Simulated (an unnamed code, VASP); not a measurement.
**Te2Ru in two plane-wave programs**

Wanted: the spread between two codes on one cell, functional and k mesh. The cell is taken from a series of runs on this material, whose earlier steps may have relaxed, scaled, displaced or heated it; both programs get it as it stands.

Main program and level: unnamed code; plane waves, with VASP 6.6.1 beside it; PBEsol.

**1. The starting structure**

Symmetry: Pa-3, No. 205, cubic system. The conventional cell has a = 6.391 Å, b = 6.391 Å, c = 6.391 Å, α = 90.00°, β = 90.00°, γ = 90.00°. Nearest to Te lie 3 Ru at 2.65 Å and 1 Te at 2.81 Å. Nearest to Ru lie 6 Te at 2.65 Å. Farther neighbours and most contacts between anions are not listed.

**2. VASP: relaxation of cell and atoms, PBEsol**

The relaxed volume is the usual yardstick between codes: in a stiff, nearly cubic crystal its relative difference is about their pressure difference at one cell divided by the bulk modulus.

Lines of VASP's logs that name or quote its potential files are left out.

Contents of INCAR:

```
SYSTEM = Te2Ru
PREC = Accurate
ENCUT = 500
EDIFF = 1E-07
NELM = 120
ISMEAR = 0
SIGMA = 0.1
LREAL = .FALSE.
ALGO = Normal
GGA = PS
NBANDS = 64
LASPH = .TRUE.
LORBIT = 11
LWAVE = .FALSE.
LCHARG = .FALSE.
ISIF = 3
IBRION = 2
NSW = 80
EDIFFG = -0.005
GGA_COMPAT = .FALSE.
NELMIN = 4
KPAR = 2
```

Contents of POSCAR:

```
Te2Ru
1.0
    6.3910000000      0.0000000000      0.0000000000
    0.0000000000      6.3910000000      0.0000000000
    0.0000000000      0.0000000000      6.3910000000
Te Ru
8 4
Direct
    0.3730599280      0.3730599280      0.3730599280
    0.1269400720      0.6269400720      0.8730599280
    0.8730599280      0.1269400720      0.6269400720
    0.6269400720      0.8730599280      0.1269400720
    0.6269400720      0.6269400720      0.6269400720
    0.8730599280      0.3730599280      0.1269400720
    0.1269400720      0.8730599280      0.3730599280
    0.3730599280      0.1269400720      0.8730599280
    0.0000000000      0.0000000000      0.0000000000
    0.5000000000      0.0000000000      0.5000000000
    0.5000000000      0.5000000000      0.0000000000
    0.0000000000      0.5000000000      0.5000000000
```

Contents of KPOINTS:

```
Automatic mesh
0
Gamma
6 6 6
0 0 0
```

PAW data sets: Te and Ru_pv (PBE family, release 64).

Started as:

```sh
$ mpirun -np 2 vasp_std
```

Numbers of over 12 decimals in the logs are rounded to 6 here.

The log of the run:

```text
[banner, memory and clock lines left out]
running    2 mpi-ranks, on    1 nodes
 distrk:  each k-point on    1 cores,    2 groups
 distr:  one band on    1 cores,    1 groups

 POSCAR found type information on POSCAR TeRu
 POSCAR found :  2 types and      12 ions
|                                                                             |
|               ----> ADVICE to this user running VASP <----                  |
|                                                                             |
|     You enforced a specific xc type in the INCAR file but a different       |
|     [... a line on the potential file left out ...]
|     I HOPE YOU KNOW WHAT YOU ARE DOING!                                     |
|                                                                             |

 LDA part: xc-table for (Slater+PW92), standard interpolation
 POSCAR, INCAR and KPOINTS ok, starting setup
 FFT: planning ... GRIDC
 FFT: planning ... GRID_SOFT
 FFT: planning ... GRID
 WAVECAR not read
 entering main loop
       N       E                     dE             d eps       ncg     rms          rms(c)
DAV:   1     0.816351172402E+03    0.81635E+03   -0.51171E+04  3640   0.144E+03
DAV:   2    -0.147716998273E+02   -0.83112E+03   -0.80369E+03  3504   0.349E+02
DAV:   3    -0.730201403124E+02   -0.58248E+02   -0.56745E+02  3712   0.801E+01
DAV:   4    -0.747356403018E+02   -0.17155E+01   -0.17074E+01  3504   0.132E+01
DAV:   5    -0.747785959372E+02   -0.42956E-01   -0.42949E-01  3952   0.223E+00    0.230E+01
DAV:   6    -0.736256341359E+02    0.11530E+01   -0.16658E+00  3320   0.688E+00    0.114E+01
DAV:   7    -0.733508224045E+02    0.27481E+00   -0.12846E+00  3264   0.444E+00    0.533E+00
DAV:   8    -0.731871593505E+02    0.16366E+00   -0.83189E-01  3184   0.499E+00    0.177E+00
DAV:   9    -0.731877092865E+02   -0.54994E-03   -0.38961E-02  3264   0.684E-01    0.969E-01
DAV:  10    -0.731852845530E+02    0.24247E-02   -0.11330E-02  3184   0.578E-01    0.262E-01
DAV:  11    -0.731852229465E+02    0.61606E-04   -0.59226E-04  3328   0.125E-01    0.830E-02
DAV:  12    -0.731852184993E+02    0.44472E-05   -0.44579E-05  3464   0.257E-02    0.301E-02
DAV:  13    -0.731852108683E+02    0.76310E-05   -0.13865E-05  3376   0.193E-02    0.631E-03
DAV:  14    -0.731852101448E+02    0.72345E-06   -0.17346E-06  3304   0.395E-03    0.692E-03
DAV:  15    -0.731852100849E+02    0.59934E-07   -0.14172E-07  1584   0.143E-03
   1 F= -.73185210E+02 E0= -.73184406E+02  d E =-.731852E+02
[...]
2 F= -.73189099E+02 E0= -.73188252E+02  d E =-.388909E-02
[...]
3 F= -.73195151E+02 E0= -.73194307E+02  d E =-.994102E-02
[...]
4 F= -.73199780E+02 E0= -.73198912E+02  d E =-.462919E-02
 trial-energy change:   -0.004629  1 .order   -0.004687   -0.008491   -0.000883
 step:   1.0245(harm=  1.0188)  dis= 0.00492  next Energy=   -73.199834 (dE=-0.468E-02)
 bond charge predicted
       N       E                     dE             d eps       ncg     rms          rms(c)
DAV:   1    -0.731998968560E+02   -0.11662E-03   -0.44535E-03  3112   0.287E-01    0.809E-02
DAV:   2    -0.731998829266E+02    0.13929E-04   -0.87662E-04  3136   0.155E-01    0.540E-02
DAV:   3    -0.731998338171E+02    0.49109E-04   -0.14265E-04  3224   0.679E-02    0.148E-02
DAV:   4    -0.731998315488E+02    0.22684E-05   -0.17838E-05  3224   0.121E-02    0.839E-03
DAV:   5    -0.731998306674E+02    0.88139E-06   -0.18247E-06  3312   0.703E-03    0.745E-03
DAV:   6    -0.731998301872E+02    0.48018E-06   -0.23514E-07  2072   0.237E-03    0.256E-03
DAV:   7    -0.731998301320E+02    0.55214E-07   -0.67169E-08  1536   0.134E-03
   5 F= -.73199830E+02 E0= -.73198957E+02  d E =-.467903E-02
 curvature:  -0.64 expect dE=-0.584E-07 dE for cont linesearch -0.575E-07
 trial: gam= 0.00000 g(F)=  0.903E-07 g(S)=  0.270E-09 ort =-0.325E-04 (trialstep = 0.935E+00)
 search vector abs. value=  0.907E-07
 reached required accuracy - stopping structural energy minimisation
```

OUTCAR, selected parts (step 2):

```text
ion  position               nearest neighbor table
   1  0.373  0.373  0.373-  10 2.65  11 2.65  12 2.65   5 2.81   6 3.56   7 3.56   8 3.56   8 3.56
                             7 3.56   6 3.56
   2  0.127  0.627  0.873-   9 2.65  11 2.65  12 2.65   6 2.81   5 3.56   7 3.56   8 3.56   7 3.56
                             8 3.56   5 3.56
   3  0.873  0.127  0.627-   9 2.65  10 2.65  12 2.65   7 2.81   6 3.56   5 3.56   8 3.56   6 3.56
                             5 3.56   8 3.56
   4  0.627  0.873  0.127-   9 2.65  10 2.65  11 2.65   8 2.81   6 3.56   7 3.56   5 3.56   5 3.56
                             6 3.56   7 3.56
   5  0.627  0.627  0.627-  10 2.65  11 2.65  12 2.65   1 2.81   2 3.56   3 3.56   4 3.56   4 3.56
                             3 3.56   2 3.56
   6  0.873  0.373  0.127-   9 2.65  11 2.65  12 2.65   2 2.81   1 3.56   3 3.56   4 3.56   3 3.56
                             4 3.56   1 3.56
   7  0.127  0.873  0.373-   9 2.65  10 2.65  12 2.65   3 2.81   2 3.56   1 3.56   4 3.56   2 3.56
                             1 3.56   4 3.56
   8  0.373  0.127  0.873-   9 2.65  10 2.65  11 2.65   4 2.81   2 3.56   3 3.56   1 3.56   1 3.56
                             2 3.56   3 3.56
   9  0.000  0.000  0.000-   2 2.65   3 2.65   4 2.65   6 2.65   7 2.65   8 2.65
  10  0.500  0.000  0.500-   1 2.65   3 2.65   4 2.65   5 2.65   7 2.65   8 2.65
  11  0.500  0.500  0.000-   1 2.65   2 2.65   4 2.65   5 2.65   6 2.65   8 2.65
  12  0.000  0.500  0.500-   1 2.65   2 2.65   3 2.65   5 2.65   6 2.65   7 2.65

  LATTYP: Found a simple cubic cell.
 ALAT       =     6.3910000000

 Subroutine GETGRP returns: Found 24 space group operations
 (whereof  6 operations were pure point group operations)

The static configuration has the point symmetry S_6 .
 The point group associated with its full space group is T_h .

 Found     24 irreducible k-points:

   k-points           NKPTS =     24   k-points in BZ     NKDIM =     24   number of bands    NBANDS=     64

   dimension x,y,z NGX =    48 NGY =   48 NGZ =   48
   dimension x,y,z NGXF=    96 NGYF=   96 NGZF=   96

   ENCUT  =  500.0 eV  36.75 Ry    6.06 a.u.  11.65 11.65 11.65*2*pi/ulx,y,z

   NELECT =     104.0000    total number of electrons

 k-points in reciprocal lattice and weights: Automatic mesh
   0.00000000  0.00000000  0.00000000       0.005
   0.16666667  0.00000000  0.00000000       0.028
   0.33333333  0.00000000  0.00000000       0.028
   0.50000000  0.00000000  0.00000000       0.014
   0.16666667  0.16666667  0.00000000       0.056
   0.33333333  0.16666667  0.00000000       0.056
  -0.16666667  0.33333333  0.00000000       0.056
   0.50000000  0.16666667  0.00000000       0.028
  -0.16666667  0.50000000  0.00000000       0.028
[...]
0.50000000  0.50000000  0.33333333       0.028
   0.50000000  0.50000000  0.50000000       0.005

 average (electrostatic) potential at core
       1 -85.0082       2 -85.0082       3 -85.0082       4 -85.0082       5 -85.0082
       6 -85.0082       7 -85.0082       8 -85.0082       9 -69.2409      10 -69.2409
      11 -69.2409      12 -69.2409

 E-fermi :   9.3385

 k-point     1 :       0.0000    0.0000    0.0000
  band No.  band energies     occupation
    ...
     49       8.6993      2.00000
     50       8.9381      2.00000
     51       8.9381      2.00000
     52       8.9381      2.00000
     53       9.1783      1.97649
     54      10.6815      0.00000
     55      10.6815      0.00000
     56      10.6815      0.00000
     57      12.1531      0.00000
     58      12.1531      0.00000
    ...

 k-point     2 :       0.1667    0.0000    0.0000
  band No.  band energies     occupation
    ...
     48       8.5743      2.00000
     49       8.8534      2.00000
     50       8.9224      2.00000
     51       8.9463      2.00000
     52       9.0713      1.99984
     53       9.5386      0.00465
     54      10.6422      0.00000
     55      10.7040      0.00000
     56      10.7603      0.00000
     57      11.8328      0.00000
    ...

 k-point     3 :       0.3333    0.0000    0.0000
  band No.  band energies     occupation
    ...
     48       8.7386      2.00000
     49       8.8171      2.00000
     50       8.9947      2.00000
     51       9.1425      1.99442
     52       9.2037      1.94340
     53      10.1858      0.00000
     54      10.6326      0.00000
     55      10.8377      0.00000
     56      11.1002      0.00000
     57      11.5400      0.00000
    ...

  Total       -0.0001495     -0.0001495     -0.0001495     -0.0000000     -0.0000000      0.0000000
  in kB       -0.0009241     -0.0009241     -0.0009241     -0.0000000     -0.0000000      0.0000000
  external PRESSURE =      -0.0009241 kB  Pullay stress =       0.0000000 kB

  energy-cutoff  :      500.00
  volume of cell :      259.18
      direct lattice vectors                 reciprocal lattice vectors
     6.375828397 -0.000000000 -0.000000000     0.156842364 -0.000000000 -0.000000000
     0.000000000  6.375828397 -0.000000000     0.000000000  0.156842364 -0.000000000
     0.000000000  0.000000000  6.375828397     0.000000000  0.000000000  0.156842364

 POSITION                                       TOTAL-FORCE (eV/Angst)
 -----------------------------------------------------------------------------------
      2.37080      2.37080      2.37080         0.000279      0.000279      0.000279
      0.81711      4.00503      5.55871        -0.000279     -0.000279      0.000279
      5.55871      0.81711      4.00503         0.000279     -0.000279     -0.000279
      4.00503      5.55871      0.81711        -0.000279      0.000279     -0.000279
      4.00503      4.00503      4.00503        -0.000279     -0.000279     -0.000279
      5.55871      2.37080      0.81711         0.000279      0.000279     -0.000279
      0.81711      5.55871      2.37080        -0.000279      0.000279      0.000279
      2.37080      0.81711      5.55871         0.000279     -0.000279      0.000279
      0.00000      0.00000      0.00000        -0.000000      0.000000      0.000000
      3.18791     -0.00000      3.18791         0.000000      0.000000      0.000000
      3.18791      3.18791     -0.00000         0.000000      0.000000      0.000000
      0.00000      3.18791      3.18791         0.000000      0.000000      0.000000
 -----------------------------------------------------------------------------------
    total drift:                                0.000000      0.000000     -0.000000

  FREE ENERGIE OF THE ION-ELECTRON SYSTEM (eV)
  ---------------------------------------------------
  free  energy   TOTEN  =       -73.1998301320 eV

  energy  without entropy=      -73.1980846457  energy(sigma->0) =      -73.19895739

 reached required accuracy - stopping structural energy minimisation

 total charge
# of ion       s       p       d       tot
------------------------------------------
    1        1.366   1.918   0.100   3.384
    2        1.366   1.918   0.100   3.384
    3        1.366   1.918   0.100   3.384
    4        1.366   1.918   0.100   3.384
    5        1.366   1.918   0.100   3.384
    6        1.366   1.918   0.100   3.384
    7        1.366   1.918   0.100   3.384
    8        1.366   1.918   0.100   3.384
    9        0.306   6.255   6.177  12.738
   10        0.306   6.255   6.177  12.738
   11        0.306   6.255   6.177  12.738
   12        0.306   6.255   6.177  12.738
--------------------------------------------------
tot         12.149  40.368  25.506  78.023

[... 3 further parts left out ...]
```

This run has no spin polarisation, so a moment on Ru, if there is one, isn't seen.

[end of part 1 of 2]

[Lines on the potential files, build, host, timing and source positions are cut from VASP's logs without a mark.]

[Logs are printed without paths, hosts, clocks, repeated set-up lines and the standing remarks that a program may print on its own settings, such as how far it seeks lower states.]

[Hosts, paths, dates, database ids (printed as entryN), source tags and the programs' standing remarks are cut or masked in the printed files.]

[VASP runs that did not converge can be left out without a line of their own.]
